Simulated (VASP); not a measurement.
# LuAgO2 (R-3m) in VASP: a series of runs

The runs below take LuAgO2 through single point, with r2SCAN.

Everything below comes from runs of VASP 6.6.1. Logs are shortened: lines on timing, memory, paths and dates and some standing lists are left out, and cuts for length are marked.

## Step 1: The cell of the first run

Symmetry: R-3m, No. 166, trigonal system. Conventional cell: a = 3.253 Å, b = 3.253 Å, c = 18.430 Å, α = 90.00°, β = 90.00°, γ = 120.00°. Within 2.9 Å of Lu (site symmetry -3m) lie 6 O at 2.16 Å. Ag (site symmetry -3m) has 2 O at 2.01 Å within 2.7 Å. O (site symmetry 3m) has 1 Ag at 2.01 Å and 3 Lu at 2.16 Å within 2.7 Å.

## Step 2: Single point, r2SCAN

POSCAR

```
LuAgO2
1.0
    1.6266113404      0.9391244952      6.1434495087
   -1.6266113404      0.9391244952      6.1434495087
    0.0000000000     -1.8782489905      6.1434495087
Lu Ag O
1 1 2
Direct
    0.5000000000      0.5000000000      0.5000000000
    0.0000000000      0.0000000000      0.0000000000
    0.8910070751      0.8910070751      0.8910070751
    0.1089929249      0.1089929249      0.1089929249
```

INCAR.step1

```
ALGO     = Normal         # electronic algorithm
EDIFF    = 1E-4           # SCF threshold, eV
ENCUT    = 520            # plane-wave cutoff, eV
GGA      = PE             # functional
ISMEAR   = 0              # smearing method
LASPH    = T              # aspherical terms in the spheres
LCHARG   = F              # write CHGCAR
LREAL    = F              # projectors in reciprocal space
LWAVE    = T              # write WAVECAR
NBANDS   = 32             # bands
NELM     = 100            # most SCF steps
PREC     = Accurate       # precision mode
SIGMA    = 0.01           # smearing width, eV
```

INCAR.step2

```
ALGO     = Normal         # electronic algorithm
EDIFF    = 1E-6           # SCF threshold, eV
ENCUT    = 520            # plane-wave cutoff, eV
ISIF     = 2              # what is computed and relaxed
ISMEAR   = 0              # smearing method
ISTART   = 1            
LASPH    = T              # aspherical terms in the spheres
LCHARG   = F              # write CHGCAR
LMIXTAU  = T            
LREAL    = F              # projectors in reciprocal space
LWAVE    = F              # write WAVECAR
METAGGA  = R2SCAN         # meta-GGA
NBANDS   = 32             # bands
NELM     = 100            # most SCF steps
PREC     = Accurate       # precision mode
SIGMA    = 0.01           # smearing width, eV
```

KPOINTS

```
k-points
0
Gamma
  8 8 8
```

Potentials or basis: VASP PAW PBE potentials, release 64 (Lu, Ag, O).

The run is started by

```sh
$ cat potpaw_PBE.64/Lu/POTCAR potpaw_PBE.64/Ag/POTCAR potpaw_PBE.64/O/POTCAR > POTCAR
$ cp INCAR.step1 INCAR
$ mpirun -np 1 vasp_std > vasp.out
$ cp INCAR.step2 INCAR
$ mpirun -np 1 vasp_std > vasp.out
```

OUTCAR:

```text
EDIFF = 1E-6
   ENCUT = 520
   ISIF = 2
   ISMEAR = 0
   ISTART = 1
   LASPH = T
   LREAL = F
   METAGGA = R2SCAN
   NELM = 100
   PREC = Accurate

 ion  position               nearest neighbor table
   1  0.500  0.500  0.500-   4 2.16   3 2.16   4 2.16   4 2.16   3 2.16   3 2.16   2 3.60   2 3.60
                             2 3.60   2 3.60   2 3.60   2 3.60
   2  0.000  0.000  0.000-   3 2.01   4 2.01   1 3.60   1 3.60   1 3.60   1 3.60   1 3.60   1 3.60

   3  0.891  0.891  0.891-   2 2.01   1 2.16   1 2.16   1 2.16
   4  0.109  0.109  0.109-   2 2.01   1 2.16   1 2.16   1 2.16

  LATTYP: Found a trigonal (rhomboedric) cell.
 ALAT       =     6.4241568424
 COS(alpha) =     0.8717771823

  Lattice vectors:

 A1 = (   1.6266113404,   0.9391244952,   6.1434495087)
 A2 = (  -1.6266113404,   0.9391244952,   6.1434495087)
 A3 = (   0.0000000000,  -1.8782489905,   6.1434495087)

Analysis of symmetry for initial positions (statically):
=====================================================================
 Subroutine PRICEL returns:
 Original cell was already a primitive cell.

 Routine SETGRP: Setting up the symmetry group for a
 trigonal (rhombohedral) supercell.

 Subroutine GETGRP returns: Found 12 space group operations
 (whereof 12 operations were pure point group operations)
 out of a pool of 12 trial point group operations.

The static configuration has the point symmetry D_3d.

Analysis of symmetry for dynamics (positions and initial velocities):
=====================================================================
 Subroutine PRICEL returns:
 Original cell was already a primitive cell.

 Routine SETGRP: Setting up the symmetry group for a
 trigonal (rhombohedral) supercell.

 Subroutine GETGRP returns: Found 12 space group operations
 (whereof 12 operations were pure point group operations)
 out of a pool of 12 trial point group operations.

The dynamic configuration has the point symmetry D_3d.

 Subroutine INISYM returns: Found 12 space group operations
 (whereof 12 operations are pure point group operations),
 and found     1 'primitive' translations

----------------------------------------------------------------------------------------

                                     Primitive cell

  volume of cell :      56.3081

[... 84 lines left out ...]
   ISTART =      1    job   : 0-new  1-cont  2-samecut
   ICHARG =      0    charge: 1-file 2-atom 10-const
   ISPIN  =      1    spin polarized calculation?
   LNONCOLLINEAR =      F non collinear calculations
   LSORBIT =      F    spin-orbit coupling
   LASPH  =      T    aspherical Exc in radial PAW
   ENCUT  =  520.0 eV  38.22 Ry    6.18 a.u.  11.94 11.94 11.94*2*pi/ulx,y,z
   NELM   =    100;   NELMIN=  2; NELMDL=  0     # of ELM steps
   EDIFF  = 0.1E-05   stopping-criterion for ELM
   LREAL  =      F    real-space projection
   EDIFFG = 0.1E-04   stopping-criterion for IOM
   NSW    =      0    number of steps for IOM
   IBRION =     -1    ionic relax: 0-MD 1-quasi-New 2-CG
   NFREE  =      0    steps in history (QN), initial steepest desc. (CG)
   ISIF   =      2    stress and relaxation
   ISYM   =      2    0-nonsym 1-usesym 2-fastsym
   POTIM  = 0.5000    time-step for ionic-motion
   TEBEG  =    0.0;   TEEND  =   0.0 temperature during run
   PSTRESS=    0.0 pullay stress
   NELECT =      48.0000    total number of electrons
   NUPDOWN=      -1.0000    fix difference up-down
   EMIN   =  10.00;   EMAX   =-10.00  energy-range for DOS
   EFERMI =   0.00;   METHOD = LEGACY
   ISMEAR =     0;   SIGMA  =   0.01  broadening in eV -4-tet -1-fermi 0-gaus
   EFERMI_NEDOS =   21; number of points for ismear=-14 and -15
   IALGO  =     38    algorithm
   IMIX   =      4    mixing-type and parameters
     AMIX     =   0.40;   BMIX     =  1.00
     AMIX_MAG =   1.60;   BMIX_MAG =  1.00
  volume/ion in A,a.u.               =      14.08        95.00
  Fermi-wavevector in a.u.,A,eV,Ry     =   1.552262  2.933350 32.783481  2.409518
  Thomas-Fermi vector in A             =   2.656663
   LORBIT       =      0    0 simple, 1 ext, 2 COOP (PROOUT), +10 PAW based schemes
   METAGGA = R2SCAN    functional components
   LHFCALC =     F    Hartree Fock is set to
   AEXX    =    0.0000 exact exchange contribution
   IVDW    =     0    specifies the selected vdW correction
   LEPSILON=     F    determine dielectric tensor
   LRPA    =     F    only Hartree local field effects (RPA)
 non-spin polarized calculation
 Gauss-broadening in eV      SIGMA  =   0.01
  energy-cutoff  :      520.00
  volume of cell :       56.31
 maximum number of plane-waves:      1536
   NGX = 23   NGY = 23   NGZ = 23

 number of electron      48.0000002 magnetization

 Free energy of the ion-electron system (eV)
  ---------------------------------------------------
  ext. energy  EPLUGINS =         0.00000000
  ---------------------------------------------------
  free energy    TOTEN  =       -80.98109604 eV

  energy without entropy =      -80.98109604  energy(sigma->0) =      -80.98109604

 E-fermi :   3.3234     XC(G=0): -12.1616

 val. band max:        3.2090730204   @ k =   0.5000  -0.0000   0.0000
 cond. band min:       5.8198080742   @ k =   0.0000   0.0000   0.0000
 fundamental gap:      2.6107350538
 Fermi energy:         3.3233925196

 k-point     1 :       0.0000    0.0000    0.0000
  band No.  band energies     occupation
      1     -51.9999      2.00000
      2     -22.6486      2.00000
      3     -21.8591      2.00000
      4     -21.8591      2.00000
      5     -16.1280      2.00000
      6     -14.4362      2.00000
[... 829 lines left out ...]
     31      14.8197      0.00000
     32      15.0806      0.00000

 [... further k-points ...]
[... 5 lines left out ...]
  --------------------------------------------------------------------------------------
  -------------------------------------------------------------------------------------
  Total        5.8359979      5.8359979      5.5098215      0.0000000     -0.0000000      0.0000000
  in kB      166.0562411    166.0562411    156.7752858      0.0000000     -0.0000000      0.0000000
  external PRESSURE =     162.9625893 kB  Pullay stress =       0.0000000 kB

 VOLUME and BASIS-vectors are now :
 -----------------------------------------------------------------------------
  energy-cutoff  :      520.00
  volume of cell :       56.31
      direct lattice vectors                 reciprocal lattice vectors
     1.626611340  0.939124495  6.143449509     0.307387504  0.177470258  0.054258334
    -1.626611340  0.939124495  6.143449509    -0.307387504  0.177470258  0.054258334
     0.000000000 -1.878248990  6.143449509     0.000000000 -0.354940516  0.054258334

 POSITION                                       TOTAL-FORCE (eV/Angst)
 -----------------------------------------------------------------------------------
      0.00000     -0.00000      9.21517        -0.000000      0.000000      0.000000
      0.00000      0.00000      0.00000         0.000000      0.000000      0.000000
      0.00000     -0.00000     16.42157         0.000000     -0.000000      0.177272
      0.00000     -0.00000      2.00878         0.000000      0.000000     -0.177272
 -----------------------------------------------------------------------------------
    total drift:                               -0.000000     -0.000000     -0.000000

  FREE ENERGIE OF THE ION-ELECTRON SYSTEM (eV)
  ---------------------------------------------------
  free  energy   TOTEN  =       -80.9810960387 eV

  energy  without entropy=      -80.9810960387  energy(sigma->0) =      -80.98109604
```

OUTCAR.step1:

```text
EDIFF = 1E-4
   ENCUT = 520
   GGA = PE
   ISMEAR = 0
[... 1071 lines left out ...]
      0.00000     -0.00000      9.21517         0.000000      0.000000      0.000000
      0.00000      0.00000      0.00000         0.000000     -0.000000      0.000000
      0.00000     -0.00000     16.42157         0.000000     -0.000000      0.221311
      0.00000     -0.00000      2.00878         0.000000      0.000000     -0.221311
 -----------------------------------------------------------------------------------
    total drift:                               -0.000000      0.000000     -0.000000

  FREE ENERGIE OF THE ION-ELECTRON SYSTEM (eV)
  ---------------------------------------------------
  free  energy   TOTEN  =       -25.7233759584 eV

  energy  without entropy=      -25.7233759584  energy(sigma->0) =      -25.72337596
```

OSZICAR.step1:

```text
N       E                     dE             d eps       ncg     rms          rms(c)
DAV:   1     0.359518161316E+03    0.35952E+03   -0.20833E+04  6200   0.469E+03
DAV:   2     0.112773425216E+02   -0.34824E+03   -0.32088E+03  5304   0.701E+02
DAV:   3    -0.283864418622E+02   -0.39664E+02   -0.38829E+02  4992   0.143E+02
DAV:   4    -0.308001652834E+02   -0.24137E+01   -0.24056E+01  5664   0.310E+01
DAV:   5    -0.308778135275E+02   -0.77648E-01   -0.77612E-01  5888   0.488E+00    0.184E+01
DAV:   6    -0.257348360115E+02    0.51430E+01   -0.14621E+01  6384   0.519E+01    0.106E+01
DAV:   7    -0.257746227688E+02   -0.39787E-01   -0.27526E+00  6480   0.308E+01    0.674E+00
DAV:   8    -0.257614284973E+02    0.13194E-01   -0.74386E-01  6896   0.252E+01    0.159E+00
DAV:   9    -0.257202869863E+02    0.41142E-01   -0.18246E-01  6680   0.959E+00    0.481E-01
DAV:  10    -0.257237280766E+02   -0.34411E-02   -0.64660E-02  5928   0.254E+00    0.356E-01
DAV:  11    -0.257233177648E+02    0.41031E-03   -0.53050E-03  6512   0.103E+00    0.742E-02
DAV:  12    -0.257233759584E+02   -0.58194E-04   -0.67098E-04  5192   0.249E-01
   1 F= -.25723376E+02 E0= -.25723376E+02  d E =-.339111E-78
```

It took 38 min on 1 thread of Intel Xeon 8259CL, shared host; peak memory 0.47 GiB.

What came out:

- Free energy: -80.9811 eV
- Pressure: 16.3 GPa
- Largest force: 0.177 eV/Å
- Band gap on the k mesh: 2.61 eV (least direct gap 3.24 eV)

Forces in eV/Å, atoms in the order of the input:
```
Lu   0.000  0.000  0.000
Ag   0.000  0.000  0.000
O    0.000  0.000  0.177
O    0.000  0.000 -0.177
```

Levels at points of the mesh, in eV from the valence-band top:
```
           k point  band 20  band 21  band 22  band 23  band 24  band 25  band 26  band 27  band 28  band 29
(0.00, 0.00, 0.00)    -2.08    -2.07    -1.31    -0.87    -0.87     2.61     6.66     6.66     6.98     7.06
(0.50, 0.00, 0.00)    -2.13    -2.11    -1.05    -0.72     0.00     3.24     5.30     6.90     8.40     9.29
(0.50, 0.50, 0.00)    -2.10    -1.80    -1.48    -1.34    -0.41     3.81     5.17     6.80     7.69     9.35
(0.50, 0.50, 0.50)    -2.14    -2.07    -1.76    -0.31    -0.31     4.24     4.78     6.60     6.60     7.93
```

Caveat: the cell stands under pressure; the PAW data sets were made with another functional, which shifts forces and pressure a little; spin-orbit coupling is left out, which moves the levels of the heavy elements. A k mesh can miss the band edges.

## Step 3: Single point, r2SCAN

This run uses another cell than the first one, of 14.51 Å³/atom.

POSCAR

```
LuAgO2
1.0
    1.6482087738      0.9515937793      6.1661534100
   -1.6482087738      0.9515937793      6.1661534100
    0.0000000000     -1.9031875585      6.1661534100
Lu Ag O
1 1 2
Direct
    0.5000000000      0.5000000000      0.5000000000
    0.0000000000      0.0000000000      0.0000000000
    0.8905050175      0.8905050175      0.8905050175
    0.1094949825      0.1094949825      0.1094949825
```

INCAR.step1

```
PREC     = Accurate       # precision mode
ENCUT    = 520            # plane-wave cutoff, eV
ISMEAR   = 0              # smearing method
SIGMA    = 0.01           # smearing width, eV
LREAL    = False          # projectors in reciprocal space
LASPH    = True           # aspherical terms in the spheres
NELM     = 100            # most SCF steps
NBANDS   = 32             # bands
GGA      = PE             # functional
ALGO     = Normal         # electronic algorithm
EDIFF    = 1E-4           # SCF threshold, eV
LWAVE    = True           # write WAVECAR
LCHARG   = False          # write CHGCAR
```

INCAR.step2

```
PREC     = Accurate       # precision mode
ENCUT    = 520            # plane-wave cutoff, eV
EDIFF    = 1E-6           # SCF threshold, eV
ISMEAR   = 0              # smearing method
SIGMA    = 0.01           # smearing width, eV
LREAL    = False          # projectors in reciprocal space
LASPH    = True           # aspherical terms in the spheres
NELM     = 100            # most SCF steps
ALGO     = Normal         # electronic algorithm
ISIF     = 2              # what is computed and relaxed
LWAVE    = False          # write WAVECAR
LCHARG   = False          # write CHGCAR
METAGGA  = R2SCAN         # meta-GGA
LMIXTAU  = True         
NBANDS   = 32             # bands
ISTART   = 1
```

KPOINTS

```
regular mesh
0
Gamma
  8 8 8
```

Potentials or basis: VASP PAW PBE potentials, release 64 (Lu, Ag, O).

The run is started by

```sh
$ cat potpaw_PBE.64/Lu/POTCAR potpaw_PBE.64/Ag/POTCAR potpaw_PBE.64/O/POTCAR > POTCAR
$ cp INCAR.step1 INCAR
$ mpirun -np 1 vasp_std > vasp.out
$ cp INCAR.step2 INCAR
$ mpirun -np 1 vasp_std > vasp.out
```

OUTCAR:

```text
PREC = Accurate
   ENCUT = 520
   EDIFF = 1E-6
   ISMEAR = 0
   LREAL = False
   LASPH = True
   NELM = 100
   ISIF = 2
   METAGGA = R2SCAN
   ISTART = 1

 ion  position               nearest neighbor table
   1  0.500  0.500  0.500-   4 2.18   4 2.18   3 2.18   3 2.18   4 2.18   3 2.18   2 3.62   2 3.62
                             2 3.62   2 3.62   2 3.62   2 3.62
   2  0.000  0.000  0.000-   3 2.03   4 2.03   1 3.62   1 3.62   1 3.62   1 3.62   1 3.62   1 3.62

   3  0.891  0.891  0.891-   2 2.03   1 2.18   1 2.18   1 2.18
[... 1035 lines left out ...]
     32      14.5983      0.00000

 [... further k-points ...]
[... 5 lines left out ...]
  --------------------------------------------------------------------------------------
  -------------------------------------------------------------------------------------
  Total        4.1465456      4.1465456      3.8310800      0.0000000      0.0000000      0.0000000
  in kB      114.4900225    114.4900225    105.7797208      0.0000000      0.0000000      0.0000000
  external PRESSURE =     111.5865886 kB  Pullay stress =       0.0000000 kB

 VOLUME and BASIS-vectors are now :
 -----------------------------------------------------------------------------
  energy-cutoff  :      520.00
  volume of cell :       58.03
      direct lattice vectors                 reciprocal lattice vectors
     1.648208774  0.951593779  6.166153410     0.303359628  0.175144763  0.054058553
    -1.648208774  0.951593779  6.166153410    -0.303359628  0.175144763  0.054058553
     0.000000000 -1.903187558  6.166153410     0.000000000 -0.350289525  0.054058553

 POSITION                                       TOTAL-FORCE (eV/Angst)
 -----------------------------------------------------------------------------------
      0.00000      0.00000      9.24923        -0.000000      0.000000     -0.000000
      0.00000      0.00000      0.00000         0.000000     -0.000000     -0.000000
      0.00000      0.00000     16.47297         0.000000      0.000000      0.160892
      0.00000      0.00000      2.02549         0.000000     -0.000000     -0.160892
 -----------------------------------------------------------------------------------
    total drift:                               -0.000000      0.000000     -0.000000

  FREE ENERGIE OF THE ION-ELECTRON SYSTEM (eV)
  ---------------------------------------------------
  free  energy   TOTEN  =       -81.1295601983 eV

  energy  without entropy=      -81.1295601983  energy(sigma->0) =      -81.12956020
```

OUTCAR.step1:

```text
PREC = Accurate
   ENCUT = 520
   ISMEAR = 0
   LREAL = False
   LASPH = True
[... 1070 lines left out ...]
      0.00000      0.00000      9.24923         0.000000      0.000000      0.000000
      0.00000      0.00000      0.00000        -0.000000      0.000000      0.000000
      0.00000      0.00000     16.47297        -0.000000      0.000000      0.202935
      0.00000      0.00000      2.02549        -0.000000     -0.000000     -0.202935
 -----------------------------------------------------------------------------------
    total drift:                               -0.000000      0.000000     -0.000000

  FREE ENERGIE OF THE ION-ELECTRON SYSTEM (eV)
  ---------------------------------------------------
  free  energy   TOTEN  =       -25.9032577824 eV

  energy  without entropy=      -25.9032577824  energy(sigma->0) =      -25.90325778
```

OSZICAR.step1:

```text
N       E                     dE             d eps       ncg     rms          rms(c)
DAV:   1     0.361990715842E+03    0.36199E+03   -0.20739E+04  6136   0.467E+03
DAV:   2     0.119070903827E+02   -0.35008E+03   -0.32283E+03  5264   0.704E+02
DAV:   3    -0.284114546939E+02   -0.40319E+02   -0.39453E+02  5032   0.143E+02
DAV:   4    -0.309183782336E+02   -0.25069E+01   -0.24975E+01  5712   0.315E+01
DAV:   5    -0.310039859981E+02   -0.85608E-01   -0.85570E-01  5896   0.497E+00    0.177E+01
DAV:   6    -0.259163965884E+02    0.50876E+01   -0.14739E+01  6336   0.514E+01    0.101E+01
DAV:   7    -0.259561774216E+02   -0.39781E-01   -0.27119E+00  6456   0.302E+01    0.644E+00
DAV:   8    -0.259439623367E+02    0.12215E-01   -0.79231E-01  6816   0.258E+01    0.162E+00
DAV:   9    -0.259001564897E+02    0.43806E-01   -0.19356E-01  6744   0.978E+00    0.490E-01
DAV:  10    -0.259035204017E+02   -0.33639E-02   -0.67689E-02  5960   0.276E+00    0.345E-01
DAV:  11    -0.259031742328E+02    0.34617E-03   -0.52312E-03  6472   0.974E-01    0.737E-02
DAV:  12    -0.259032577824E+02   -0.83550E-04   -0.62906E-04  4888   0.235E-01
   1 F= -.25903258E+02 E0= -.25903258E+02  d E =-.363951-150
```

Wall time 33 min (1 thread of Intel Xeon 8259CL, shared host); peak memory 0.47 GiB.

What came out:

* Free energy: -81.1296 eV
* Pressure: 11.2 GPa
* Largest force: 0.161 eV/Å
* Band gap on the k mesh: 2.58 eV (least direct gap 3.32 eV)

Forces in eV/Å, atoms in the order of the input:
```
Lu   0.000  0.000  0.000
Ag   0.000  0.000  0.000
O    0.000  0.000  0.161
O    0.000  0.000 -0.161
```

Levels at points of the mesh, in eV from the valence-band top:
| k point | band 21 | band 22 | band 23 | band 24 | band 25 | band 26 | band 27 | band 28 |
| --- | --- | --- | --- | --- | --- | --- | --- | --- |
| (0.00, 0.00, 0.00) | -1.99 | -1.32 | -0.85 | -0.85 | 2.58 | 6.67 | 6.67 | 6.97 |
| (0.50, 0.00, 0.00) | -2.12 | -1.00 | -0.71 | 0.00 | 3.32 | 5.38 | 6.74 | 8.30 |
| (0.50, 0.50, 0.00) | -1.70 | -1.46 | -1.34 | -0.37 | 3.86 | 5.29 | 6.65 | 7.54 |
| (0.50, 0.50, 0.50) | -2.08 | -1.78 | -0.29 | -0.29 | 4.18 | 4.70 | 6.61 | 6.61 |

Caveat: the cell stands under pressure; the PAW data sets were made with another functional, which shifts forces and pressure a little; spin-orbit coupling is left out, which moves the levels of the heavy elements. A k mesh can miss the band edges.

(Part 1 of 2 ends here.)
